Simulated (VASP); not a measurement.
# SrNbO3 (Pm-3m) in VASP: a series of runs

Runs on SrNbO3. Level: PBEsol. Tasks: single point.

Program: VASP 6.6.1. These are calculated values, not measurements. Logs are shortened: lines on timing, memory, paths and dates and some standing lists are left out, and cuts for length are marked.

### 1 The cell of the first run

The structure is cubic, space group Pm-3m (No. 221). Conventional cell: a = 4.070 Å, b = 4.070 Å, c = 4.070 Å, α = 90.00°, β = 90.00°, γ = 90.00°. Within 3.8 Å of Sr (site symmetry m-3m) lie 12 O at 2.88 Å and 8 Nb at 3.52 Å. Within 2.7 Å of Nb (site symmetry m-3m) lie 6 O at 2.03 Å. Within 2.7 Å of O (site symmetry 4/mmm) lie 2 Nb at 2.03 Å.

### 2 Single point, PBEsol

File INCAR:

```
  ALGO = Normal
  EDIFF = 1E-6
  ENCUT = 520
  GGA = PS
  ISIF = 2
  ISMEAR = -1
  LASPH = T
  LCHARG = T
  LELF = T
  LREAL = F
  LVHAR = T
  LWAVE = F
  NBANDS = 28
  NELM = 60
  PREC = Accurate
  SIGMA = 0.1
```

File KPOINTS:

```
k-points
0
Gamma
  6 6 6
```

File POSCAR:

```
SrNbO3
1.0
    4.0696900000      0.0000000000      0.0000000000
    0.0000000000      4.0696900000      0.0000000000
    0.0000000000      0.0000000000      4.0696900000
Sr Nb O
1 1 3
Direct
    0.5000000000      0.5000000000      0.5000000000
    0.0000000000      0.0000000000      0.0000000000
    0.0000000000      0.5000000000      0.0000000000
    0.0000000000      0.0000000000      0.5000000000
    0.5000000000      0.0000000000      0.0000000000
```

Potentials or basis: VASP PAW PBE potentials, release 64 (Sr_sv, Nb_sv, O).

Started as:

```
> cat potpaw_PBE.64/Sr_sv/POTCAR potpaw_PBE.64/Nb_sv/POTCAR potpaw_PBE.64/O/POTCAR > POTCAR
> mpirun -np 1 vasp_std > vasp.out
```

OUTCAR:

```text
EDIFF = 1E-6
   ENCUT = 520
   GGA = PS
   ISIF = 2
   ISMEAR = -1
   LASPH = T
   LREAL = F
   NELM = 60
   PREC = Accurate

 ion  position               nearest neighbor table
   1  0.500  0.500  0.500-   3 2.88   4 2.88   5 2.88   3 2.88   5 2.88   4 2.88   5 2.88   5 2.88
                             3 2.88   4 2.88   3 2.88   4 2.88   2 3.52   2 3.52   2 3.52   2 3.52
   2  0.000  0.000  0.000-   3 2.03   4 2.03   5 2.03   4 2.03   3 2.03   5 2.03   1 3.52   1 3.52
                             1 3.52   1 3.52   1 3.52   1 3.52   1 3.52   1 3.52
   3  0.000  0.500  0.000-   2 2.03   2 2.03   1 2.88   1 2.88   1 2.88   1 2.88
   4  0.000  0.000  0.500-   2 2.03   2 2.03   1 2.88   1 2.88   1 2.88   1 2.88
   5  0.500  0.000  0.000-   2 2.03   2 2.03   1 2.88   1 2.88   1 2.88   1 2.88

  LATTYP: Found a simple cubic cell.
 ALAT       =     4.0696900000

  Lattice vectors:

 A1 = (   4.0696900000,   0.0000000000,   0.0000000000)
 A2 = (   0.0000000000,   4.0696900000,   0.0000000000)
 A3 = (   0.0000000000,   0.0000000000,   4.0696900000)

Analysis of symmetry for initial positions (statically):
=====================================================================
 Subroutine PRICEL returns:
 Original cell was already a primitive cell.

 Routine SETGRP: Setting up the symmetry group for a
 simple cubic supercell.

 Subroutine GETGRP returns: Found 48 space group operations
 (whereof 48 operations were pure point group operations)
 out of a pool of 48 trial point group operations.

The static configuration has the point symmetry O_h .

Analysis of symmetry for dynamics (positions and initial velocities):
=====================================================================
 Subroutine PRICEL returns:
 Original cell was already a primitive cell.

 Routine SETGRP: Setting up the symmetry group for a
 simple cubic supercell.

 Subroutine GETGRP returns: Found 48 space group operations
 (whereof 48 operations were pure point group operations)
 out of a pool of 48 trial point group operations.

The dynamic configuration has the point symmetry O_h .

 Subroutine INISYM returns: Found 48 space group operations
 (whereof 48 operations are pure point group operations),
 and found     1 'primitive' translations

----------------------------------------------------------------------------------------

                                     Primitive cell

  volume of cell :      67.4037

[... 88 lines left out ...]
   NELM   =     60;   NELMIN=  2; NELMDL= -5     # of ELM steps
   EDIFF  = 0.1E-05   stopping-criterion for ELM
   LREAL  =      F    real-space projection
   EDIFFG = 0.1E-04   stopping-criterion for IOM
   NSW    =      0    number of steps for IOM
   IBRION =     -1    ionic relax: 0-MD 1-quasi-New 2-CG
   NFREE  =      0    steps in history (QN), initial steepest desc. (CG)
   ISIF   =      2    stress and relaxation
   ISYM   =      2    0-nonsym 1-usesym 2-fastsym
   POTIM  = 0.5000    time-step for ionic-motion
   TEBEG  =    0.0;   TEEND  =   0.0 temperature during run
   PSTRESS=    0.0 pullay stress
   NELECT =      41.0000    total number of electrons
   NUPDOWN=      -1.0000    fix difference up-down
   EMIN   =  10.00;   EMAX   =-10.00  energy-range for DOS
   EFERMI =   0.00;   METHOD = LEGACY
   ISMEAR =    -1;   SIGMA  =   0.10  broadening in eV -4-tet -1-fermi 0-gaus
   EFERMI_NEDOS =   21; number of points for ismear=-14 and -15
   IALGO  =     38    algorithm
   IMIX   =      4    mixing-type and parameters
     AMIX     =   0.40;   BMIX     =  1.00
     AMIX_MAG =   1.60;   BMIX_MAG =  1.00
  volume/ion in A,a.u.               =      13.48        90.97
  Fermi-wavevector in a.u.,A,eV,Ry     =   1.387101  2.621241 26.178283  1.924050
  Thomas-Fermi vector in A             =   2.511354
   LORBIT       =      0    0 simple, 1 ext, 2 COOP (PROOUT), +10 PAW based schemes
   GGA     = PS    functional components
   LHFCALC =     F    Hartree Fock is set to
   AEXX    =    0.0000 exact exchange contribution
   IVDW    =     0    specifies the selected vdW correction
   LEPSILON=     F    determine dielectric tensor
   LRPA    =     F    only Hartree local field effects (RPA)
 non-spin polarized calculation
  energy-cutoff  :      520.00
  volume of cell :       67.40
 maximum number of plane-waves:      1856
   NGX = 15   NGY = 15   NGZ = 15

 number of electron      40.9999976 magnetization

 Free energy of the ion-electron system (eV)
  ---------------------------------------------------
  ext. energy  EPLUGINS =         0.00000000
  ---------------------------------------------------
  free energy    TOTEN  =       -43.04571274 eV

  energy without entropy =      -42.99738274  energy(sigma->0) =      -43.02154774

 E-fermi :   7.2607     XC(G=0): -11.1902

 val. band max:        7.2498537790   @ k =   0.1667   0.1667   0.1667
 cond. band min:       7.3190976438   @ k =   0.1667   0.1667   0.1667
 fundamental gap:      0.0692438648
 Fermi energy:         7.2607241881

 k-point     1 :       0.0000    0.0000    0.0000
  band No.  band energies     occupation
      1     -49.2764      2.00000
      2     -29.0372      2.00000
      3     -25.4691      2.00000
      4     -25.4691      2.00000
      5     -25.4691      2.00000
      6     -13.0079      2.00000
[... 609 lines left out ...]
     27      12.6818      0.00000
     28      12.9732      0.00000

------------------------ aborting loop because EDIFF is reached ----------------------------------------

  FORCE on cell =-STRESS in cart. coord.  units (eV):
  Direction    XX          YY          ZZ          XY          YZ          ZX
  --------------------------------------------------------------------------------------
  -------------------------------------------------------------------------------------
  Total       -2.7654092     -2.7654092     -2.7654092      0.0000000     -0.0000000      0.0000000
  in kB      -65.7333845    -65.7333845    -65.7333845      0.0000000     -0.0000000      0.0000000
  external PRESSURE =     -65.7333845 kB  Pullay stress =       0.0000000 kB

 VOLUME and BASIS-vectors are now :
 -----------------------------------------------------------------------------
  energy-cutoff  :      520.00
  volume of cell :       67.40
      direct lattice vectors                 reciprocal lattice vectors
     4.069690000  0.000000000  0.000000000     0.245718961  0.000000000  0.000000000
     0.000000000  4.069690000  0.000000000     0.000000000  0.245718961  0.000000000
     0.000000000  0.000000000  4.069690000     0.000000000  0.000000000  0.245718961

 POSITION                                       TOTAL-FORCE (eV/Angst)
 -----------------------------------------------------------------------------------
      2.03484      2.03484      2.03484         0.000000      0.000000      0.000000
      0.00000      0.00000      0.00000         0.000000      0.000000      0.000000
      0.00000      2.03484      0.00000         0.000000      0.000000      0.000000
      0.00000      0.00000      2.03484         0.000000      0.000000      0.000000
      2.03484      0.00000      0.00000         0.000000      0.000000      0.000000
 -----------------------------------------------------------------------------------
    total drift:                                0.000000     -0.000000      0.000000

  FREE ENERGIE OF THE ION-ELECTRON SYSTEM (eV)
  ---------------------------------------------------
  free  energy   TOTEN  =       -43.0457127402 eV

  energy  without entropy=      -42.9973827378  energy(sigma->0) =      -43.02154774
```

OSZICAR:

```text
N       E                     dE             d eps       ncg     rms          rms(c)
DAV:   1     0.341384376728E+03    0.34138E+03   -0.22508E+04  1120   0.145E+03
DAV:   2    -0.239875151652E+02   -0.36537E+03   -0.35561E+03  1416   0.440E+02
DAV:   3    -0.483436579814E+02   -0.24356E+02   -0.24150E+02  1764   0.104E+02
DAV:   4    -0.492985953350E+02   -0.95494E+00   -0.94890E+00  1792   0.173E+01
DAV:   5    -0.493129756764E+02   -0.14380E-01   -0.14365E-01  1692   0.192E+00    0.189E+01
DAV:   6    -0.432228692512E+02    0.60901E+01   -0.34505E+01  1704   0.358E+01    0.115E+01
DAV:   7    -0.430780084024E+02    0.14486E+00   -0.24830E+00  1584   0.986E+00    0.763E+00
DAV:   8    -0.430493813924E+02    0.28627E-01   -0.36231E-01  1648   0.465E+00    0.747E-01
DAV:   9    -0.430452548667E+02    0.41265E-02   -0.55479E-02  1872   0.139E+00    0.460E-01
DAV:  10    -0.430456567926E+02   -0.40193E-03   -0.57168E-03  1772   0.582E-01    0.216E-01
DAV:  11    -0.430456821304E+02   -0.25338E-04   -0.72523E-04  1688   0.240E-01    0.638E-02
DAV:  12    -0.430457138547E+02   -0.31724E-04   -0.13887E-04  1632   0.899E-02    0.185E-02
DAV:  13    -0.430457134297E+02    0.42505E-06   -0.14572E-05  1676   0.359E-02    0.182E-02
DAV:  14    -0.430457127402E+02    0.68948E-06   -0.17692E-06  1192   0.103E-02
   1 F= -.43045713E+02 E0= -.43021548E+02  d E =-.483300E-01
```

stdout:

```text
POSCAR found type information on POSCAR SrNbO
 POSCAR found :  3 types and       5 ions
 scaLAPACK will be used
 -----------------------------------------------------------------------------
|                                                                             |
|                                                                             |
|     You enforced a specific xc type in the INCAR file but a different       |
|     I HOPE YOU KNOW WHAT YOU ARE DOING!                                     |
|                                                                             |
 -----------------------------------------------------------------------------

 LDA part: xc-table for (Slater+PW92), standard interpolation
 POSCAR, INCAR and KPOINTS ok, starting setup
 FFT: planning ... GRIDC
 FFT: planning ... GRID_SOFT
 FFT: planning ... GRID
 WAVECAR not read
 entering main loop
```

Run time: 70 s. Hardware: 1 thread of Intel Xeon 8259CL, shared host; peak memory 0.19 GiB.

What came out:

```yaml
Free_energy: -43.0457 eV
Pressure: -6.6 GPa
Band_gap_on_the_k_mesh: zero (an odd number of electrons rules out a gap without spin polarisation)
```

Caveat: the cell stands under tension; the PAW data sets were made with another functional, which shifts forces and pressure a little; an odd number of electrons without spin polarisation forces a metal; a magnetic or distorted state may lie lower.

### 3 Single point, PBEsol

This run uses another cell than the first one, of 13.84 Å³/atom.

File INCAR:

```
SYSTEM = SrNbO3
PREC = Accurate
ENCUT = 520
EDIFF = 1E-6
ISMEAR = -1
SIGMA = 0.1
LREAL = .False.
LASPH = .True.
NELM = 60
ALGO = Normal
ISIF = 2
LWAVE = .False.
LCHARG = .True.
GGA = PS
LELF = .True.
LVHAR = .True.
NBANDS = 28
```

File KPOINTS:

```
Automatic mesh
0
Gamma
  6 6 6
  0 0 0
```

POSCAR, as its differences from that of step 2:

```diff
@@ -2,5 +2,5 @@
 1.0
-    4.0696900000      0.0000000000      0.0000000000
-    0.0000000000      4.0696900000      0.0000000000
-    0.0000000000      0.0000000000      4.0696900000
+    4.1055481472      0.0000000000      0.0000000000
+    0.0000000000      4.1055481472      0.0000000000
+    0.0000000000      0.0000000000      4.1055481472
 Sr Nb O
```

Potentials or basis: VASP PAW PBE potentials, release 64 (Sr_sv, Nb_sv, O).

Started as:

```
> cat potpaw_PBE.64/Sr_sv/POTCAR potpaw_PBE.64/Nb_sv/POTCAR potpaw_PBE.64/O/POTCAR > POTCAR
> mpirun -np 1 vasp_std > vasp.out
```

Wall time 62 s (1 thread of Intel Xeon 8259CL, shared host); peak memory 0.2 GiB.

Results (log left out):

```
Free energy            : -42.9514 eV
Pressure               : -10.5 GPa
Band gap on the k mesh : zero (an odd number of electrons rules out a gap without spin polarisation)
```

Levels at points of the mesh, in eV from the Fermi level:
```tsv
k point	band 16	band 17	band 18	band 19	band 20	band 21	band 22	band 23	band 24	band 25
(0.00, 0.00, 0.00)	-4.36	-4.36	-3.79	-3.79	-3.79	-1.06	-1.06	-1.06	1.47	1.84
(0.50, 0.00, 0.00)	-5.49	-5.49	-5.01	-4.01	-4.01	-0.80	1.38	1.38	2.73	3.31
(0.50, 0.50, 0.00)	-5.95	-4.79	-4.79	-4.56	-3.41	1.42	1.42	2.26	3.20	4.39
(0.50, 0.50, 0.50)	-6.97	-6.97	-3.33	-3.33	-3.33	2.55	2.55	2.55	3.00	3.00
```

Caveat: the cell stands under tension; the PAW data sets were made with another functional, which shifts forces and pressure a little; an odd number of electrons without spin polarisation forces a metal; a magnetic or distorted state may lie lower.

[end of part 1 of 2]

The gap in the log of VASP goes by the Fermi energy; the results here count the filled bands.